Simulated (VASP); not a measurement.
# A VASP study of HfTe3 (r2SCAN + rVV10): structure first, properties next, part 2 of 2

What structure and properties does r2SCAN + rVV10 give HfTe3, and how near are they to the measured ones? The start is a computed cell from the Materials Project.

VASP 6.6.1; r2SCAN with rVV10; plane waves and PAW (Hf_pv, Te).

Still holding for the runs below: The k-mesh is coarse for a metal.

So far. Step 4 (Density, ELF and potential (r2SCAN + rVV10)): In this run the pressure is 0.00 GPa, small enough to go on. Step 5 (Bands along the symmetry lines (r2SCAN + rVV10)): There is no gap at this level.

### 6. Density of states (r2SCAN + rVV10) (continued)

Force by atom:

| atom | x (eV/Å) | y (eV/Å) | z (eV/Å) | size |
| --- | --- | --- | --- | --- |
| Hf1 | 0.001 | 0.000 | -0.162 | 0.162 |
| Hf2 | -0.001 | 0.000 | 0.162 | 0.162 |
| Te3 | 0.265 | 0.000 | -0.035 | 0.267 |
| Te4 | -0.265 | 0.000 | 0.035 | 0.267 |
| Te5 | -0.015 | 0.000 | -0.150 | 0.151 |
| Te6 | 0.015 | 0.000 | 0.150 | 0.151 |
| Te7 | -0.250 | 0.000 | -0.051 | 0.255 |
| Te8 | 0.250 | 0.000 | 0.051 | 0.255 |

The finer mesh and the other smearing move the Fermi level by +0.31 eV from the 4×5×2 run, one measure of the sampling error in the zero of the bands above. Of the states within 0.3 eV of the Fermi level, the largest shares in the PAW spheres are Te p 42 % and Hf d 11 %. The rest lies in smaller channels or between the spheres.

### 7. Independent-particle dielectric function (r2SCAN + rVV10)

LOPTICS sums transitions from filled to empty bands. NBANDS is raised for it.

INCAR reads:

```
SYSTEM = HfTe3
PREC = Accurate
ENCUT = 400
EDIFF = 1E-06
NELM = 100
ISMEAR = 0
SIGMA = 0.05
LREAL = .FALSE.
ALGO = Normal
METAGGA = R2SCAN
LUSE_VDW = .TRUE.
IVDW_NL = 2
BPARAM = 11.95
CPARAM = 0.0093
LASPH = .TRUE.
NBANDS = 92
LORBIT = 11
LWAVE = .FALSE.
LCHARG = .FALSE.
KPAR = 4
LOPTICS = .TRUE.
NEDOS = 1500
CSHIFT = 0.1
```

POSCAR reads:

```
HfTe3
1.0
    5.9587314470      0.0000000000      0.0103962892
    0.0000000000      3.8561908676      0.0000000000
   -1.4040662706      0.0000000000     10.0637008043
Hf Te
2 6
Direct
    0.2903049923      0.7500000000      0.1683300123
    0.7096950077      0.2500000000      0.8316699877
    0.4277716129      0.7500000000      0.6698694873
    0.5722283871      0.2500000000      0.3301305127
    0.7635258343      0.7500000000      0.0539054938
    0.2364741657      0.2500000000      0.9460945062
    0.9114291329      0.7500000000      0.6656667819
    0.0885708671      0.2500000000      0.3343332181
```

KPOINTS reads:

```
Automatic mesh
0
Gamma
5 7 3
0 0 0
```

The projector-augmented-wave data sets are Hf_pv and Te (PBE family, release 64).

Started as:

```bash
$ mpirun -np 4 vasp_std
```

The job ended after 4.3 min (4 MPI ranks of Intel Xeon 6975P-C (Granite Rapids), shared host; peak memory 3.2 GiB; 15 min of CPU time).

These are independent-particle spectra without excitons or local fields, and fine structure depends on the mesh and on CSHIFT. The intraband (Drude) part is not in this spectrum.

This step gave:

```yaml
scf_cycles: 14
bands: 92
free_energy_toten: -247.1279 eV
energy_at_zero_smearing: -247.1256 eV
fermi_energy: 6.165 eV
pressure: -0.01409 GPa
```

The imaginary dielectric function has structure finer than the step of the table below, so its rows give means over 1 eV, whole bins alone (the curve runs from 0 to 25.0 eV). Peaks (eV: height): xx 0.8: 41.2, 1.8: 23.9, 3.7: 18.6; yy 0.1: 33.1, 1.1: 18.0, 4.0: 14.8; zz 0.3: 6.00, 1.0: 6.72, 2.1: 8.19, 3.9: 12.2, 5.1: 12.2.

The imaginary dielectric function by photon energy; means over each step:

| photon energy (eV) | xx | yy | zz |
| --- | --- | --- | --- |
| 1 | 33.3 | 11.7 | 5.18 |
| 2 | 15.0 | 7.54 | 6.80 |
| 3 | 10.8 | 6.58 | 7.70 |
| 4 | 14.3 | 12.3 | 11.0 |
| 5 | 8.62 | 9.50 | 10.9 |
| 6 | 6.70 | 8.72 | 7.83 |
| 7 | 4.12 | 5.15 | 6.10 |
| 8 | 3.59 | 5.02 | 5.77 |
| 9 | 2.86 | 4.55 | 4.07 |
| 10 | 2.06 | 3.12 | 3.11 |
| 11 | 1.27 | 2.13 | 2.33 |
| 12 | 0.989 | 1.46 | 1.69 |
| 13 | 0.742 | 1.16 | 1.20 |
| 14 | 0.545 | 0.919 | 0.854 |
| 15 | 0.523 | 0.613 | 0.570 |
| 16 | 0.400 | 0.352 | 0.403 |
| 17 | 0.278 | 0.262 | 0.286 |
| 18 | 0.206 | 0.207 | 0.236 |
| 19 | 0.142 | 0.177 | 0.194 |
| 20 | 0.115 | 0.129 | 0.134 |
| 21 | 0.0876 | 0.0810 | 0.0892 |
| 22 | 0.0551 | 0.0600 | 0.0594 |
| 23 | 0.0276 | 0.0357 | 0.0354 |
| 24 | 0.0168 | 0.0204 | 0.0201 |

Table of real dielectric function by photon energy:

| photon energy (eV) | xx | yy | zz |
| --- | --- | --- | --- |
| 0 | 47.2 | 69.8 | 20.7 |
| 1 | 21.5 | 15.6 | 13.0 |
| 2 | -3.68 | 7.84 | 11.1 |
| 3 | 7.49 | 10.5 | 11.9 |
| 4 | -1.99 | 5.97 | 4.94 |
| 5 | -2.99 | 1.61 | 2.07 |
| 6 | -3.03 | -1.55 | 0.310 |
| 7 | -2.63 | -0.190 | -0.475 |
| 8 | -2.10 | -1.74 | -1.64 |
| 9 | -1.85 | -1.64 | -2.03 |
| 10 | -2.04 | -2.14 | -1.99 |
| 11 | -1.43 | -1.84 | -1.72 |
| 12 | -0.954 | -1.51 | -1.54 |
| 13 | -0.779 | -1.07 | -1.19 |
| 14 | -0.511 | -0.858 | -1.08 |
| 15 | -0.332 | -0.797 | -0.768 |
| 16 | -0.252 | -0.512 | -0.495 |
| 17 | -0.0867 | -0.271 | -0.271 |
| 18 | 0.0300 | -0.0848 | -0.101 |
| 19 | 0.162 | 0.0477 | 0.00331 |
| 20 | 0.254 | 0.131 | 0.120 |
| 21 | 0.332 | 0.244 | 0.219 |
| 22 | 0.408 | 0.335 | 0.322 |
| 23 | 0.482 | 0.416 | 0.405 |
| 24 | 0.551 | 0.489 | 0.479 |

Force by atom:

| atom | x (eV/Å) | y (eV/Å) | z (eV/Å) | size |
| --- | --- | --- | --- | --- |
| Hf1 | -0.002 | 0.000 | -0.148 | 0.148 |
| Hf2 | 0.002 | 0.000 | 0.148 | 0.148 |
| Te3 | 0.257 | 0.000 | -0.034 | 0.260 |
| Te4 | -0.257 | 0.000 | 0.034 | 0.260 |
| Te5 | -0.010 | 0.000 | -0.166 | 0.166 |
| Te6 | 0.010 | 0.000 | 0.166 | 0.166 |
| Te7 | -0.242 | 0.000 | -0.039 | 0.245 |
| Te8 | 0.242 | 0.000 | 0.039 | 0.245 |

### 8. Outcome

* relaxed volume: 28.91 Å³/atom
* relaxed conventional cell a, b, c: 5.959, 3.856, 10.161 Å; angles 90.0, 97.8, 90.0°
* space group after relaxing, within 0.02 Å: P2_1/m (No. 11)
* band gap: none, a metal
* DOS at the Fermi level: 4.29 states/eV/cell

With r2SCAN + rVV10, HfTe3 relaxes to 28.91 Å³/atom in space group P2_1/m (held by the symmetry of the run) and comes out as a metal. Bands along the symmetry lines (r2SCAN + rVV10): Of the bands kept, 4 cross the Fermi level on this path. Spin-orbit coupling is left out, and with elements this heavy it would split and shift bands near the Fermi level. The k-sampling is coarse for a metal, so the Fermi level, pressures and the shape of the cell carry errors. No search among competing phases was made, and a listed structure need not be the one stable at ambient conditions. All values are for a static lattice at zero temperature.

Calculation against experiment:

```
              quantity  measured  r2SCAN with rVV10
lattice constant a (Å)    5.8797     5.959 (+1.3 %)
lattice constant b (Å)    3.8999     3.856 (-1.1 %)
lattice constant c (Å)   10.0627    10.161 (+1.0 %)
```

Measured values from arxiv:1711.10628 (2017).

**Verdict.** The lattice constant a is off by +1.3 %: fair agreement. The lattice constant b is off by -1.1 %: fair agreement. The lattice constant c is off by +1.0 %: fair agreement. The grades are ours: good and fair within 0.7 and 1.5 % for the lattice constant a, 0.7 and 1.5 % for the lattice constant b and 0.8 and 2 % for the lattice constant c. Zero-point motion and thermal expansion (measured at up to 295 K) are not in the computed lattice constants.

[Lines on the potential files, build, host, timing and source positions are cut from VASP's logs without a mark.]

[Logs are printed without paths, hosts, clocks, repeated set-up lines and the standing remarks that a program may print on its own settings, such as how far it seeks lower states.]

[Hosts, paths, dates, database ids (printed as entryN), source tags and the programs' standing remarks are cut or masked in the printed files.]

[A measured line is paired with the nearest computed mode of its activity, which favours agreement.]

[In band tables of VASP the shares of atoms and orbitals are scaled to a sum of 1 inside the atoms' spheres.]
